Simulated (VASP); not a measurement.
# H2CClF: interstitial H from one void to a neighbouring one, part 2 of 2

Aim: the barrier for one hop in H2CClF: interstitial H from one void to a neighbouring one. The start is a cell from a database of measured crystal structures.

VASP 6.6.1, plane waves and PAW; the level of theory is named at each step.

So far. Step 4 (Relax the start): The run ended after 48 ionic steps, 0.481 eV below its first step, once the forces on the free atoms met EDIFFG = -0.05. Step 5 (Relax the end): The run ended after 44 ionic steps, 0.419 eV below its first step, once the forces on the free atoms met EDIFFG = -0.05.

## (6) Nudged elastic band

Images on a straight line between the ends relax across the path, while springs keep them spaced along it.

INCAR reads:

```
SYSTEM = H9C4Cl4F4
PREC = Normal
ENCUT = 400
EDIFF = 1E-05
NELM = 120
ISMEAR = 0
SIGMA = 0.05
LREAL = Auto
ALGO = Fast
GGA = CA
NBANDS = 74
ISPIN = 2
MAGMOM = 0 0.6 0.6 0 0 0 0 0 0 0 0 0 0 0 0 0 0 0 0 0 0.6
LWAVE = .FALSE.
LCHARG = .FALSE.
LASPH = .TRUE.
IMAGES = 3
SPRING = -5
IBRION = 1
POTIM = 0.3
NSW = 60
EDIFFG = -0.05
ISYM = 0
ISIF = 0
```

POSCAR reads:

```
H9C4Cl4F4
1.0
    4.7437761552      3.8769136772     -0.0547400515
   -4.7437761552      3.8769136772      0.0547400515
   -2.0688444993      0.0000000000      6.1560845606
Cl F C H
4 4 4 9
Direct
    0.6372173402      0.8108027788      0.6401586299
    0.1846378611      0.3767214167      0.6116601263
    0.1112575414      0.9381444261      0.3870390753
    0.5925686479      0.4101680048      0.3792465454
    0.6040804815      0.8591595243      0.0103188297
    0.0918547825      0.3415320832      0.9828739289
    0.5999115586      0.3428887926      0.0074407778
    0.0820405439      0.8354066170      0.0171370873
    0.6363991399      0.9911236662      0.8112729411
    0.1456208423      0.5076742625      0.8081466733
    0.2471717953      0.8935831845      0.1910533958
    0.7495848953      0.3921374480      0.1936078991
    0.4929233315      0.0893828225      0.7365440151
    0.0028336071      0.6073478768      0.7342702285
    0.3441903343      0.7497701720      0.2701364534
    0.8519853354      0.2516702691      0.2687001178
    0.8047710340      0.0974560542      0.8345622727
    0.3078213506      0.6127762451      0.8643976441
    0.3529735176      0.0545700422      0.1337641613
    0.8530514075      0.5593016655      0.1506145966
    0.9982711888      0.9732239661      0.6355529581
```

KPOINTS reads:

```
Automatic mesh
0
Gamma
2 2 2
0 0 0
```

00/POSCAR reads:

```
H9C4Cl4F4
1.0
    4.7437761552      3.8769136772     -0.0547400515
   -4.7437761552      3.8769136772      0.0547400515
   -2.0688444993      0.0000000000      6.1560845606
Cl F C H
4 4 4 9
Direct
    0.6372173402      0.8108027788      0.6401586299
    0.1846378611      0.3767214167      0.6116601263
    0.1112575414      0.9381444261      0.3870390753
    0.5925686479      0.4101680048      0.3792465454
    0.6040804815      0.8591595243      0.0103188297
    0.0918547825      0.3415320832      0.9828739289
    0.5999115586      0.3428887926      0.0074407778
    0.0820405439      0.8354066170      0.0171370873
    0.6363991399      0.9911236662      0.8112729411
    0.1456208423      0.5076742625      0.8081466733
    0.2471717953      0.8935831845      0.1910533958
    0.7495848953      0.3921374480      0.1936078991
    0.4929233315      0.0893828225      0.7365440151
    0.0028336071      0.6073478768      0.7342702285
    0.3441903343      0.7497701720      0.2701364534
    0.8519853354      0.2516702691      0.2687001178
    0.8047710340      0.0974560542      0.8345622727
    0.3078213506      0.6127762451      0.8643976441
    0.3529735176      0.0545700422      0.1337641613
    0.8530514075      0.5593016655      0.1506145966
    0.9982711888      0.9732239661      0.6355529581
```

01/POSCAR reads:

```
H9C4Cl4F4
1.0
    4.7437761552      3.8769136772     -0.0547400515
   -4.7437761552      3.8769136772      0.0547400515
   -2.0688444993      0.0000000000      6.1560845606
Cl F C H
4 4 4 9
Direct
    0.6432160949      0.8182659242      0.6352901270
    0.1857709596      0.3729863050      0.6115401026
    0.0987038174      0.9250696998      0.3799936148
    0.6019662830      0.4165588549      0.3815293342
    0.6011297556      0.8569561855      0.0055297065
    0.0895164142      0.3395608073      0.9819706396
    0.5973013658      0.3423638490      0.0099566684
    0.0892244749      0.8401991850      0.0100637480
    0.6379278038      0.9931633191      0.8097030737
    0.1454356282      0.5052653064      0.8078782214
    0.2459621067      0.8918501436      0.1902994659
    0.7515830596      0.3931297136      0.1927516302
    0.4952875246      0.0925269450      0.7346018007
    0.0030762378      0.6050522163      0.7323526341
    0.3435727351      0.7482806168      0.2683758473
    0.8535111947      0.2522722954      0.2673158046
    0.8060590340      0.0986363909      0.8380265171
    0.3076636893      0.6096783625      0.8649622617
    0.3518690167      0.0547222408      0.1415465165
    0.8550572331      0.5590566100      0.1459012930
    1.0547484448      1.0431845741      0.5663776180
```

02/POSCAR reads:

```
H9C4Cl4F4
1.0
    4.7437761552      3.8769136772     -0.0547400515
   -4.7437761552      3.8769136772      0.0547400515
   -2.0688444993      0.0000000000      6.1560845606
Cl F C H
4 4 4 9
Direct
    0.6492148496      0.8257290696      0.6304216240
    0.1869040581      0.3692511932      0.6114200788
    0.0861500934      0.9119949735      0.3729481542
    0.6113639180      0.4229497050      0.3838121230
    0.5981790298      0.8547528467      0.0007405832
    0.0871780458      0.3375895314      0.9810673504
    0.5946911731      0.3418389054      0.0124725590
    0.0964084060      0.8449917531      0.0029904087
    0.6394564677      0.9952029720      0.8081332062
    0.1452504140      0.5028563502      0.8076097694
    0.2447524182      0.8901171026      0.1895455360
    0.7535812239      0.3941219793      0.1918953613
    0.4976517176      0.0956710675      0.7326595863
    0.0033188686      0.6027565558      0.7304350398
    0.3429551359      0.7467910617      0.2666152412
    0.8550370540      0.2528743216      0.2659314914
    0.8073470340      0.0998167276      0.8414907614
    0.3075060280      0.6065804800      0.8655268792
    0.3507645158      0.0548744394      0.1493288717
    0.8570630588      0.5588115546      0.1411879894
    1.1112257007      1.1131451822      0.4972022780
```

03/POSCAR reads:

```
H9C4Cl4F4
1.0
    4.7437761552      3.8769136772     -0.0547400515
   -4.7437761552      3.8769136772      0.0547400515
   -2.0688444993      0.0000000000      6.1560845606
Cl F C H
4 4 4 9
Direct
    0.6552136042      0.8331922150      0.6255531211
    0.1880371566      0.3655160815      0.6113000551
    0.0735963693      0.8989202472      0.3659026937
    0.6207615531      0.4293405552      0.3860949119
    0.5952283040      0.8525495079     -0.0040485400
    0.0848396775      0.3356182555      0.9801640612
    0.5920809804      0.3413139617      0.0149884495
    0.1035923371      0.8497843212     -0.0040829306
    0.6409851316      0.9972426248      0.8065633388
    0.1450651998      0.5004473941      0.8073413175
    0.2435427296      0.8883840616      0.1887916061
    0.7555793882      0.3951142450      0.1910390924
    0.5000159106      0.0988151900      0.7307173719
    0.0035614993      0.6004608952      0.7285174454
    0.3423375366      0.7453015065      0.2648546350
    0.8565629134      0.2534763479      0.2645471782
    0.8086350340      0.1009970644      0.8449550058
    0.3073483668      0.6034825974      0.8660914968
    0.3496600149      0.0550266380      0.1571112270
    0.8590688844      0.5585664991      0.1364746858
    1.1677029566      1.1831057902      0.4280269380
```

04/POSCAR reads:

```
H9C4Cl4F4
1.0
    4.7437761552      3.8769136772     -0.0547400515
   -4.7437761552      3.8769136772      0.0547400515
   -2.0688444993      0.0000000000      6.1560845606
Cl F C H
4 4 4 9
Direct
    0.6612123589      0.8406553604      0.6206846181
    0.1891702551      0.3617809698      0.6111800314
    0.0610426453      0.8858455209      0.3588572332
    0.6301591882      0.4357314053      0.3883777007
    0.5922775781      0.8503461691     -0.0088376633
    0.0825013092      0.3336469796      0.9792607719
    0.5894707876      0.3407890181      0.0175043401
    0.1107762681      0.8545768892     -0.0111562699
    0.6425137955      0.9992822777      0.8049934714
    0.1448799857      0.4980384379      0.8070728656
    0.2423330410      0.8866510207      0.1880376762
    0.7575775525      0.3961065106      0.1901828235
    0.5023801037      0.1019593125      0.7287751575
    0.0038041300      0.5981652347      0.7265998510
    0.3417199374      0.7438119514      0.2630940289
    0.8580887727      0.2540783742      0.2631628650
    0.8099230340      0.1021774011      0.8484192502
    0.3071907055      0.6003847148      0.8666561144
    0.3485555140      0.0551788366      0.1648935822
    0.8610747100      0.5583214436      0.1317613822
    1.2241802126      1.2530663983      0.3588515979
```

Potentials, in the order of the species: Cl, F, C and H (LDA family, release 64).

Run with:

```bash
> mpirun -np 3 vasp_std
```

Run time: 48 min. Hardware: 3 MPI ranks of Intel Xeon Platinum 8488C (Sapphire Rapids), shared host; peak memory 0.69 GiB.

The band used up its steps before its forces met the threshold, so no barrier is taken from it.

## (7) Results

| Quantity | Value |
| --- | --- |
| result | none |

In words: The session ends without its result: «nudged elastic band» used up its steps.

[Lines on the potential files, build, host, timing and source positions are cut from VASP's logs without a mark.]

[Logs are printed without paths, hosts, clocks, repeated set-up lines and the standing remarks that a program may print on its own settings, such as how far it seeks lower states.]

[Hosts, paths, dates, database ids (printed as entryN), source tags and the programs' standing remarks are cut or masked in the printed files.]

[Runs that stopped without an error message from VASP are left out.]
